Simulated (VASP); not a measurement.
# Nb4GaSe8 in VASP: single point with PBEsol

Aim: the single point of Nb4GaSe8 with PBEsol.

Program: VASP 6.6.1. These are calculated values, not measurements. Logs are shortened: lines on timing, memory, paths and dates and some standing lists are left out, and cuts for length are marked.

## (1) The cell of the first run

The typed cell holds 13 atoms: a = 7.368 Å, b = 7.368 Å, c = 7.368 Å, α = 60.00°, β = 60.00°, γ = 60.00°.

## (2) Single point, PBEsol

File INCAR:

```
  PREC = Accurate
  ENCUT = 520
  EDIFF = 1E-6
  ISMEAR = -1
  SIGMA = 0.05
  LREAL = F
  LASPH = T
  NELM = 100
  ALGO = Normal
  ISIF = 2
  LWAVE = F
  LCHARG = F
  GGA = PS
  NBANDS = 68
```

File KPOINTS:

```
Automatic mesh
0
Gamma
  3 3 3
```

File POSCAR:

```
Nb4GaSe8
1.0
    0.0000000000      5.2100000000      5.2100000000
    5.2100000000      0.0000000000      5.2100000000
    5.2100000000      5.2100000000      0.0000000000
Nb Ga Se
4 1 8
Direct
    0.3978169860      0.3991147346      0.3982066805
    0.8202282144      0.3937173505      0.3928048329
    0.3980193686      0.3992117349      0.8038621615
    0.3980344642      0.8047283757      0.3983147850
   -0.0016989452      0.0010352159      0.0001189659
    0.6422694144      0.6317978254      0.6309049268
    0.0916499978      0.6364239894      0.6355424732
    0.6422261037      0.6315853231      0.0945587746
    0.6422170010      0.0954753710      0.6306889450
    0.1413039952      0.1327769110      0.1318992836
    0.5933036492      0.1358899388      0.1350025241
    0.1412207480      0.1326496569      0.5935434699
    0.1412077025      0.5944577800      0.1317499333
```

Potentials or basis: VASP PAW PBE potentials, release 64 (Nb_sv, Ga_d, Se).

Command:

```
$ cat potpaw_PBE.64/Nb_sv/POTCAR potpaw_PBE.64/Ga_d/POTCAR potpaw_PBE.64/Se/POTCAR > POTCAR
$ mpirun -np 1 vasp_std > vasp.out
```

OUTCAR:

```text
PREC = Accurate
   ENCUT = 520
   EDIFF = 1E-6
   ISMEAR = -1
   LREAL = F
   LASPH = T
   NELM = 100
   ISIF = 2
   GGA = PS

 ion  position               nearest neighbor table
   1  0.398  0.399  0.398-   7 2.52   9 2.53   8 2.53  12 2.77  13 2.77  11 2.79   4 2.99   3 2.99

   2  0.820  0.394  0.393-   6 2.52   8 2.52   9 2.52  13 2.75  12 2.75  10 2.75
   3  0.398  0.399  0.804-   7 2.52   6 2.53   9 2.53  13 2.77  10 2.77  11 2.79   4 2.99   1 2.99

   4  0.398  0.805  0.398-   7 2.52   6 2.53   8 2.53  12 2.77  10 2.77  11 2.79   3 2.99   1 2.99

   5  0.998  0.001  0.000-  11 2.44  10 2.45  12 2.45  13 2.45
   6  0.642  0.632  0.631-   2 2.52   4 2.53   3 2.53
   7  0.092  0.636  0.636-   1 2.52   3 2.52   4 2.52
   8  0.642  0.632  0.095-   2 2.52   1 2.53   4 2.53
   9  0.642  0.095  0.631-   2 2.52   1 2.53   3 2.53
  10  0.141  0.133  0.132-   5 2.45   2 2.75   4 2.77   3 2.77
  11  0.593  0.136  0.135-   5 2.44   1 2.79   3 2.79   4 2.79
  12  0.141  0.133  0.594-   5 2.45   2 2.75   1 2.77   4 2.77
  13  0.141  0.594  0.132-   5 2.45   2 2.75   1 2.77   3 2.77

  LATTYP: Found a face centered cubic cell.
 ALAT       =    10.4200000000

  Lattice vectors:

 A1 = (   0.0000000000,   5.2100000000,   5.2100000000)
 A2 = (   5.2100000000,   0.0000000000,   5.2100000000)
 A3 = (   5.2100000000,   5.2100000000,   0.0000000000)

Analysis of symmetry for initial positions (statically):
=====================================================================
 Subroutine PRICEL returns:
 Original cell was already a primitive cell.

 Routine SETGRP: Setting up the symmetry group for a
 face centered cubic supercell.

 Subroutine GETGRP returns: Found  1 space group operations
 (whereof  1 operations were pure point group operations)
 out of a pool of 48 trial point group operations.

The static configuration has the point symmetry C_1 .

Analysis of symmetry for dynamics (positions and initial velocities):
=====================================================================
 Subroutine PRICEL returns:
 Original cell was already a primitive cell.
[... 122 lines left out ...]
   NSW    =      0    number of steps for IOM
   IBRION =     -1    ionic relax: 0-MD 1-quasi-New 2-CG
   NFREE  =      0    steps in history (QN), initial steepest desc. (CG)
   ISIF   =      2    stress and relaxation
   ISYM   =      2    0-nonsym 1-usesym 2-fastsym
   POTIM  = 0.5000    time-step for ionic-motion
   TEBEG  =    0.0;   TEEND  =   0.0 temperature during run
   PSTRESS=    0.0 pullay stress
   NELECT =     113.0000    total number of electrons
   NUPDOWN=      -1.0000    fix difference up-down
   EMIN   =  10.00;   EMAX   =-10.00  energy-range for DOS
   EFERMI =   0.00;   METHOD = LEGACY
   ISMEAR =    -1;   SIGMA  =   0.05  broadening in eV -4-tet -1-fermi 0-gaus
   EFERMI_NEDOS =   21; number of points for ismear=-14 and -15
   IALGO  =     38    algorithm
   IMIX   =      4    mixing-type and parameters
     AMIX     =   0.40;   BMIX     =  1.00
     AMIX_MAG =   1.60;   BMIX_MAG =  1.00
  volume/ion in A,a.u.               =      21.76       146.82
  Fermi-wavevector in a.u.,A,eV,Ry     =   1.205739  2.278516 19.780234  1.453806
  Thomas-Fermi vector in A             =   2.341426
   LORBIT       =      0    0 simple, 1 ext, 2 COOP (PROOUT), +10 PAW based schemes
   GGA     = PS    functional components
   LHFCALC =     F    Hartree Fock is set to
   AEXX    =    0.0000 exact exchange contribution
   IVDW    =     0    specifies the selected vdW correction
   LEPSILON=     F    determine dielectric tensor
   LRPA    =     F    only Hartree local field effects (RPA)
 non-spin polarized calculation
  energy-cutoff  :      520.00
  volume of cell :      282.84
 maximum number of plane-waves:      7631
   NGX = 27   NGY = 27   NGZ = 27

 number of electron     113.0000013 magnetization

 Free energy of the ion-electron system (eV)
  ---------------------------------------------------
  ext. energy  EPLUGINS =         0.00000000
  ---------------------------------------------------
  free energy    TOTEN  =       -88.93961045 eV

  energy without entropy =      -88.88614367  energy(sigma->0) =      -88.91287706

 E-fermi :   5.9423     XC(G=0): -10.4636

 val. band max:        5.9368307406   @ k =   0.0000  -0.3333   0.3333
 cond. band min:       5.9818308342   @ k =   0.0000   0.0000   0.0000
 fundamental gap:      0.0450000935
 Fermi energy:         5.9423127864

 k-point     1 :       0.0000    0.0000    0.0000
  band No.  band energies     occupation
      1     -49.3330      2.00000
      2     -49.2499      2.00000
      3     -49.2065      2.00000
      4     -49.2041      2.00000
      5     -25.7636      2.00000
      6     -25.5386      2.00000
[... 983 lines left out ...]
     67       8.5769      0.00000
     68       8.5960      0.00000

------------------------ aborting loop because EDIFF is reached ----------------------------------------

  FORCE on cell =-STRESS in cart. coord.  units (eV):
  Direction    XX          YY          ZZ          XY          YZ          ZX
  --------------------------------------------------------------------------------------
  -------------------------------------------------------------------------------------
  Total       -1.9798772     -1.9788843     -1.9796224     -0.3755065      0.3894075     -0.3755452
  in kB      -11.2151648    -11.2095409    -11.2137215     -2.1270850      2.2058284     -2.1273041
  external PRESSURE =     -11.2128091 kB  Pullay stress =       0.0000000 kB

 VOLUME and BASIS-vectors are now :
 -----------------------------------------------------------------------------
  energy-cutoff  :      520.00
  volume of cell :      282.84
      direct lattice vectors                 reciprocal lattice vectors
     0.000000000  5.210000000  5.210000000    -0.095969290  0.095969290  0.095969290
     5.210000000  0.000000000  5.210000000     0.095969290 -0.095969290  0.095969290
     5.210000000  5.210000000  0.000000000     0.095969290  0.095969290 -0.095969290

 POSITION                                       TOTAL-FORCE (eV/Angst)
 -----------------------------------------------------------------------------------
      4.15404      4.14728      4.15201         0.000002      0.001727      0.001739
      4.09778      6.31990      6.32466        -0.001651      0.000629      0.000706
      6.26802      6.26180      4.15357        -0.001126      0.000279      0.000982
      6.26785      4.14898      6.26639        -0.000511      0.000624      0.000645
      0.00601      5.20177      5.20654        -0.002131      0.001557      0.001393
      6.57868      6.63324      6.63789         0.011828      0.006381      0.005866
      6.62695      3.78867      3.79327         0.007184     -0.006328     -0.006385
      3.78321      3.83865      6.63656        -0.006376     -0.012891      0.007277
      3.78332      6.63184      3.84338        -0.006210      0.007518     -0.012926
      1.37896      1.42339      1.42796         0.000228      0.002742      0.003084
      1.41135      3.79448      3.79910         0.005533     -0.005331     -0.005200
      3.78347      3.82812      1.42686        -0.003369     -0.001026      0.003739
      3.78354      1.42211      3.83282        -0.003401      0.004117     -0.000920
 -----------------------------------------------------------------------------------
    total drift:                                0.000130      0.000176     -0.000049

  FREE ENERGIE OF THE ION-ELECTRON SYSTEM (eV)
  ---------------------------------------------------
  free  energy   TOTEN  =       -88.9396104531 eV

  energy  without entropy=      -88.8861436723  energy(sigma->0) =      -88.91287706
```

stdout:

```text
POSCAR found type information on POSCAR NbGaSe
 POSCAR found :  3 types and      13 ions
 scaLAPACK will be used
 -----------------------------------------------------------------------------
|                                                                             |
|                                                                             |
|     You enforced a specific xc type in the INCAR file but a different       |
|     I HOPE YOU KNOW WHAT YOU ARE DOING!                                     |
|                                                                             |
 -----------------------------------------------------------------------------

 LDA part: xc-table for (Slater+PW92), standard interpolation
 POSCAR, INCAR and KPOINTS ok, starting setup
 FFT: planning ... GRIDC
 FFT: planning ... GRID_SOFT
 FFT: planning ... GRID
 WAVECAR not read
 entering main loop
```

Run time: 12 min. Hardware: 1 thread of AMD EPYC 7R43 (Zen 3), shared host; peak memory 0.49 GiB.

Results:

* Free energy: -88.9396 eV
* Pressure: -1.1 GPa
* Largest force: 0.016 eV/Å
* Band gap on the k mesh: zero (an odd number of electrons rules out a gap without spin polarisation)

Forces on the atoms (eV/Å):
```
Nb   0.000  0.002  0.002
Nb  -0.002  0.001  0.001
Nb  -0.001  0.000  0.001
Nb  -0.001  0.001  0.001
Ga  -0.002  0.002  0.001
Se   0.012  0.006  0.006
Se   0.007 -0.006 -0.006
Se  -0.006 -0.013  0.007
Se  -0.006  0.008 -0.013
Se   0.000  0.003  0.003
Se   0.006 -0.005 -0.005
Se  -0.003 -0.001  0.004
Se  -0.003  0.004 -0.001
```

Caveat: the PAW data sets were made with another functional, which shifts forces and pressure a little.

The gap in the log of VASP goes by the Fermi energy; the results here count the filled bands.